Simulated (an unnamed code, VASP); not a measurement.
# Cross-check of Te (Tellurium) between VASP and the unnamed code

Aim: how closely do two programs agree when they are given the same cell, functional and k mesh? The cell is taken from a series of runs on this material, whose earlier steps may have relaxed, scaled, displaced or heated it; both programs get it as it stands.

Program: the unnamed code. Level of theory: plane waves, with VASP 6.6.1 beside it; PBEsol. Results are calculated unless marked as measured.

## (1) The starting structure

Symmetry: P3_121, No. 152, trigonal system. The conventional cell has a = 4.273 Å, b = 4.273 Å, c = 6.003 Å, α = 90.00°, β = 90.00°, γ = 120.00°. Te has 2 Te at 2.91 Å nearest.

Structure file:

```xyz
3
Lattice="4.2732 0.0000 0.0000 -2.1366 3.7007 0.0000 0.0000 0.0000 6.0033" Properties=species:S:1:pos:R:3 pbc="T T T"
Te    1.2211    0.0000    2.0011
Te   -0.6106    1.0575    4.0022
Te    1.5260    2.6432    0.0000
```

## (2) VASP: zone-centre phonons, PBEsol

Second derivatives magnify differences that forces hide, and they need a tight electronic threshold.

Lines of VASP's logs that name or quote its potential files are left out.

File INCAR:

```
SYSTEM = Te
PREC = Accurate
ENCUT = 500
EDIFF = 1E-08
NELM = 120
ISMEAR = 1
SIGMA = 0.2
LREAL = .FALSE.
ALGO = Normal
GGA = PS
NBANDS = 15
LORBIT = 11
LWAVE = .FALSE.
LCHARG = .FALSE.
ISIF = 2
IBRION = 8
LASPH = .TRUE.
GGA_COMPAT = .FALSE.
KPAR = 2
```

File POSCAR:

```
Te
1.0
    4.2731749862      0.0000000000      0.0000000000
   -2.1365874931      3.7006780929      0.0000000000
    0.0000000000      0.0000000000      6.0032852242
Te
3
Direct
    0.2857646842      0.0000000000      0.3333333333
    0.0000000000      0.2857646842      0.6666666667
    0.7142353158      0.7142353158      0.0000000000
```

File KPOINTS:

```
Automatic mesh
0
Gamma
12 12 8
0 0 0
```

Potentials, in the order of the species: Te (PBE family, release 64).

Run with:

```console
$ mpirun -np 2 vasp_std
```

Numbers of over 12 decimals in the logs are rounded to 6 here.

The log of the run:

```text
[banner, memory and clock lines left out]
running    2 mpi-ranks, on    1 nodes
 distrk:  each k-point on    1 cores,    2 groups
 distr:  one band on    1 cores,    1 groups

 POSCAR found type information on POSCAR Te
 POSCAR found :  1 types and       3 ions
|                                                                             |
|               ----> ADVICE to this user running VASP <----                  |
|                                                                             |
|     You enforced a specific xc type in the INCAR file but a different       |
|     [... a line on the potential file left out ...]
|     I HOPE YOU KNOW WHAT YOU ARE DOING!                                     |
|                                                                             |

 LDA part: xc-table for (Slater+PW92), standard interpolation
 POSCAR, INCAR and KPOINTS ok, starting setup
 FFT: planning ... GRIDC
 FFT: planning ... GRID_SOFT
 FFT: planning ... GRID
 WAVECAR not read
 entering main loop
       N       E                     dE             d eps       ncg     rms          rms(c)
DAV:   1     0.712233387655E+02    0.71223E+02   -0.64894E+03  3930   0.939E+02
DAV:   2    -0.594575261687E+01   -0.77169E+02   -0.73368E+02  5361   0.139E+02
DAV:   3    -0.105229386532E+02   -0.45772E+01   -0.45465E+01  4630   0.386E+01
DAV:   4    -0.105989681972E+02   -0.76030E-01   -0.76015E-01  5780   0.586E+00
DAV:   5    -0.105999967361E+02   -0.10285E-02   -0.10285E-02  5085   0.604E-01    0.137E+01
DAV:   6    -0.105839823305E+02    0.16014E-01   -0.11266E-02  5064   0.642E-01    0.854E+00
DAV:   7    -0.105785779972E+02    0.54043E-02   -0.23479E-02  4574   0.918E-01    0.236E-01
DAV:   8    -0.105782169244E+02    0.36107E-03   -0.39590E-03  4483   0.362E-01    0.114E-01
DAV:   9    -0.105782297430E+02   -0.12819E-04   -0.10647E-04  5662   0.711E-02    0.754E-02
DAV:  10    -0.105782299485E+02   -0.20547E-06   -0.10290E-05  4996   0.207E-02    0.877E-03
DAV:  11    -0.105782286376E+02    0.13109E-05   -0.32943E-06  4945   0.107E-02    0.339E-03
DAV:  12    -0.105782287361E+02   -0.98560E-07   -0.30149E-07  5330   0.330E-03    0.162E-03
DAV:  13    -0.105782287243E+02    0.11868E-07   -0.40571E-08  4889   0.128E-03    0.610E-04
DAV:  14    -0.105782287258E+02   -0.14984E-08   -0.28535E-09  3057   0.329E-04
   1 F= -.10578229E+02 E0= -.10579282E+02  d E =0.316078E-02
 Linear response reoptimize wavefunctions to high precision
DAV:   1    -0.105782287269E+02   -0.11019E-08   -0.14130E-09  4142   0.225E-04
DAV:   2    -0.105782287269E+02   -0.27853E-10   -0.18427E-10  2616   0.908E-05
 Linear response DOF=           3
 Linear response progress:
  Degree of freedom:   1/  3
       N       E                     dE             d eps       ncg     rms          rms(c)
RMM:   1    -0.457323943385E-01   -0.45732E-01    0.37129E-02 21775   0.104E+00
RMM:   2    -0.443444066637E-01    0.13880E-02   -0.23145E-03 15037   0.276E-01    0.947E-02
RMM:   3    -0.442772685271E-01    0.67138E-04   -0.83128E-05 15918   0.574E-02    0.659E-02
RMM:   4    -0.442144369631E-01    0.62832E-04   -0.21905E-05 16244   0.241E-02    0.143E-02
RMM:   5    -0.442181584178E-01   -0.37215E-05   -0.74102E-07 16426   0.537E-03    0.697E-03
RMM:   6    -0.442263781688E-01   -0.82198E-05   -0.21748E-07 16199   0.244E-03    0.142E-03
RMM:   7    -0.442255382598E-01    0.83991E-06    0.11539E-07 16580   0.649E-04    0.454E-04
RMM:   8    -0.442245864313E-01    0.95183E-06    0.20789E-07 16359   0.229E-04    0.125E-04
RMM:   9    -0.442246733097E-01   -0.86878E-07   -0.12701E-07 17135   0.610E-05    0.649E-05
RMM:  10    -0.442246766731E-01   -0.33633E-08   -0.10628E-08 16726   0.281E-05    0.216E-05
 first order change of Fermi-energy   0.19363E+00
 force on displaced ion       1 direction 1 :  -2.551   0.000   0.000
 Linear response progress:
  Degree of freedom:   2/  3
       N       E                     dE             d eps       ncg     rms          rms(c)
RMM:   1    -0.467646577164E-01   -0.46765E-01    0.31770E-02 39818   0.104E+00
RMM:   2    -0.455098709210E-01    0.12548E-02   -0.23699E-03 27375   0.274E-01    0.738E-02
RMM:   3    -0.453791560219E-01    0.13071E-03   -0.10003E-04 28772   0.601E-02    0.495E-02
RMM:   4    -0.452972722540E-01    0.81884E-04   -0.31995E-05 29179   0.274E-02    0.143E-02
RMM:   5    -0.453048220546E-01   -0.75498E-05   -0.11282E-06 29656   0.669E-03    0.745E-03
RMM:   6    -0.453174630218E-01   -0.12641E-04   -0.36735E-07 29685   0.227E-03    0.105E-03
RMM:   7    -0.453172717288E-01    0.19129E-06    0.73216E-08 30471   0.470E-04    0.557E-04
RMM:   8    -0.453167804041E-01    0.49132E-06    0.54610E-08 30137   0.187E-04    0.104E-04
RMM:   9    -0.453168710052E-01   -0.90601E-07   -0.10926E-07 31117   0.512E-05    0.198E-05
RMM:  10    -0.453168495655E-01    0.21440E-07   -0.24709E-08 30867   0.238E-05    0.782E-06
RMM:  11    -0.453168631742E-01   -0.13609E-07   -0.24390E-08 31401   0.134E-05    0.201E-06
RMM:  12    -0.453168630506E-01    0.12361E-09    0.37277E-09 25279   0.104E-05    0.814E-07
 first order change of Fermi-energy   0.63808E-04
 force on displaced ion       1 direction 2 :  -0.000  -2.291  -0.411
 Linear response progress:
  Degree of freedom:   3/  3
       N       E                     dE             d eps       ncg     rms          rms(c)
RMM:   1    -0.579190935606E-01   -0.57919E-01    0.46554E-02 42202   0.108E+00
RMM:   2    -0.551360362805E-01    0.27831E-02   -0.29868E-03 27542   0.301E-01    0.256E-01
RMM:   3    -0.548697502749E-01    0.26629E-03   -0.53328E-04 28656   0.960E-02    0.178E-01
RMM:   4    -0.548360970583E-01    0.33653E-04   -0.16174E-05 29115   0.241E-02    0.887E-02
RMM:   5    -0.548324318698E-01    0.36652E-05   -0.60954E-06 29643   0.141E-02    0.414E-03
RMM:   6    -0.548349624349E-01   -0.25306E-05   -0.23876E-07 29846   0.293E-03    0.269E-03
RMM:   7    -0.548376020746E-01   -0.26396E-05   -0.17855E-07 29645   0.123E-03    0.548E-04
RMM:   8    -0.548376095660E-01   -0.74914E-08    0.15087E-08 30595   0.315E-04    0.266E-04
 first order change of Fermi-energy   0.24473E-04
 force on displaced ion       1 direction 3 :  -0.002  -0.414  -4.825
 Linear response finished
```

From OUTCAR (step 2):

```text
ion  position               nearest neighbor table
   1  0.286  0.000  0.333-   3 2.91   2 2.91   3 3.33   3 3.33   2 3.33   2 3.33
   2  0.000  0.286  0.667-   3 2.91   1 2.91   3 3.33   3 3.33   1 3.33   1 3.33
   3  0.714  0.714  0.000-   1 2.91   2 2.91   1 3.33   2 3.33   2 3.33   1 3.33

  LATTYP: Found a hexagonal cell.
 ALAT       =     4.2731749862
 C/A-ratio  =     1.4048769928

 Subroutine GETGRP returns: Found  6 space group operations
 (whereof  2 operations were pure point group operations)

The static configuration has the point symmetry C_2 .
 The point group associated with its full space group is D_3 .

 Found    131 irreducible k-points:

   k-points           NKPTS =    131   k-points in BZ     NKDIM =    131   number of bands    NBANDS=     15

   dimension x,y,z NGX =    32 NGY =   32 NGZ =   48
   dimension x,y,z NGXF=    64 NGYF=   64 NGZF=   96

   ENCUT  =  500.0 eV  36.75 Ry    6.06 a.u.   7.79  7.79 10.95*2*pi/ulx,y,z

   NELECT =      18.0000    total number of electrons

 k-points in reciprocal lattice and weights: Automatic mesh
   0.00000000  0.00000000  0.00000000       0.001
   0.08333333  0.00000000  0.00000000       0.005
   0.16666667  0.00000000  0.00000000       0.005
   0.25000000  0.00000000  0.00000000       0.005
   0.33333333  0.00000000  0.00000000       0.005
   0.41666667  0.00000000  0.00000000       0.005
   0.50000000  0.00000000  0.00000000       0.003
   0.08333333  0.08333333  0.00000000       0.005
   0.16666667  0.08333333  0.00000000       0.010
[...]
0.33333333  0.25000000  0.50000000       0.010
   0.33333333  0.33333333  0.50000000       0.002

 average (electrostatic) potential at core
       1 -88.1190       2 -88.1190       3 -88.1190

  Total        0.2870148      0.2870148      0.0393598     -0.0000000     -0.0000000      0.0000000
  in kB        4.8438865      4.8438865      0.6642675     -0.0000000     -0.0000000      0.0000000
  external PRESSURE =       3.4506801 kB  Pullay stress =       0.0000000 kB

  energy-cutoff  :      500.00
  volume of cell :       94.93
      direct lattice vectors                 reciprocal lattice vectors
     4.273174986  0.000000000  0.000000000     0.234018032  0.135110374  0.000000000
    -2.136587493  3.700678093  0.000000000     0.000000000  0.270220747  0.000000000
     0.000000000  0.000000000  6.003285224     0.000000000  0.000000000  0.166575460

 POSITION                                       TOTAL-FORCE (eV/Angst)
 -----------------------------------------------------------------------------------
      1.22112      0.00000      2.00110         0.017057     -0.000000      0.000000
     -0.61056      1.05752      4.00219        -0.008529      0.014772      0.000000
      1.52603      2.64315      0.00000        -0.008529     -0.014772      0.000000
 -----------------------------------------------------------------------------------
    total drift:                               -0.000000     -0.000000      0.000000

 Eigenvectors and eigenvalues of the dynamical matrix
 ----------------------------------------------------

   1 f  =    3.769667 THz    23.685517 2PiTHz  125.742559 cm-1    15.590083 meV
             X         Y         Z           dx          dy          dz
      1.221123  0.000000  2.001095    -0.071025    0.093237    0.635900
     -0.610561  1.057523  4.002190     0.116263    0.014928   -0.737615
      1.526026  2.643155  0.000000    -0.045198   -0.108113    0.101715

   2 f  =    3.769667 THz    23.685517 2PiTHz  125.742559 cm-1    15.590083 meV
             X         Y         Z           dx          dy          dz
      1.221123  0.000000  2.001095     0.093202    0.071051    0.484588
     -0.610561  1.057523  4.002190     0.014894   -0.116236    0.308412
      1.526026  2.643155  0.000000    -0.108148    0.045225   -0.792999

   3 f  =    2.921371 THz    18.355514 2PiTHz   97.446439 cm-1    12.081813 meV
             X         Y         Z           dx          dy          dz
      1.221123  0.000000  2.001095     0.577350    0.000000   -0.000000
     -0.610561  1.057523  4.002190    -0.288675    0.500000    0.000000
      1.526026  2.643155  0.000000    -0.288675   -0.500000   -0.000000

   4 f  =    2.653468 THz    16.672230 2PiTHz   88.510157 cm-1    10.973856 meV
             X         Y         Z           dx          dy          dz
      1.221123  0.000000  2.001095     0.000000   -0.577350    0.000223
     -0.610561  1.057523  4.002190     0.500000    0.288675    0.000223
      1.526026  2.643155  0.000000    -0.500000    0.288675    0.000223

   5 f  =    2.403625 THz    15.102420 2PiTHz   80.176291 cm-1     9.940589 meV
             X         Y         Z           dx          dy          dz
      1.221123  0.000000  2.001095    -0.208433    0.525490   -0.154072
     -0.610561  1.057523  4.002190     0.559308   -0.082264    0.129958
      1.526026  2.643155  0.000000    -0.350893   -0.443270    0.024115

   6 f  =    2.403625 THz    15.102420 2PiTHz   80.176291 cm-1     9.940589 meV
             X         Y         Z           dx          dy          dz
      1.221123  0.000000  2.001095    -0.525520   -0.208421    0.061109
     -0.610561  1.057523  4.002190     0.082234    0.559320    0.102876
      1.526026  2.643155  0.000000     0.443240   -0.350881   -0.163985

   7 f/i=    0.000156 THz     0.000980 2PiTHz    0.005203 cm-1     0.000645 meV
             X         Y         Z           dx          dy          dz
      1.221123  0.000000  2.001095    -0.315318   -0.483646    0.000029
     -0.610561  1.057523  4.002190    -0.315336   -0.483637   -0.000031
      1.526026  2.643155  0.000000    -0.315319   -0.483626    0.000002

   8 f/i=    0.000156 THz     0.000980 2PiTHz    0.005203 cm-1     0.000645 meV
             X         Y         Z           dx          dy          dz
      1.221123  0.000000  2.001095    -0.483626    0.315331   -0.000019
     -0.610561  1.057523  4.002190    -0.483636    0.315313   -0.000016
      1.526026  2.643155  0.000000    -0.483646    0.315330    0.000034

   9 f/i=    0.001025 THz     0.006439 2PiTHz    0.034182 cm-1     0.004238 meV
             X         Y         Z           dx          dy          dz
      1.221123  0.000000  2.001095    -0.000000    0.000223    0.577350
     -0.610561  1.057523  4.002190    -0.000193   -0.000111    0.577350
      1.526026  2.643155  0.000000     0.000193   -0.000111    0.577350

 ELASTIC MODULI CONTR FROM IONIC RELAXATION (kBar)
 Direction    XX          YY          ZZ          XY          YZ          ZX
 --------------------------------------------------------------------------------
 XX        -186.7850    -58.4556   -160.7095     -0.0000    -98.4175      0.0000
 YY         -58.4556   -186.7850   -160.7095     -0.0000     98.4175     -0.0000
 ZZ        -160.7095   -160.7095   -210.6301      0.0000      0.0000      0.0000
 XY           0.0000     -0.0000      0.0000    -64.4270      0.0000    -96.3904
 YZ         -98.4175     98.4175      0.0000     -0.0000   -165.3779     -0.0000
 ZX           0.0000      0.0000      0.0000    -96.3904     -0.0000   -159.2453
 --------------------------------------------------------------------------------
```

(Part 1 of 2 ends here.)

[Lines on the potential files, build, host, timing and source positions are cut from VASP's logs without a mark.]

[Logs are printed without paths, hosts, clocks, repeated set-up lines and the standing remarks that a program may print on its own settings, such as how far it seeks lower states.]

[Hosts, paths, dates, database ids (printed as entryN), source tags and the programs' standing remarks are cut or masked in the printed files.]

[VASP runs that did not converge can be left out without a line of their own.]
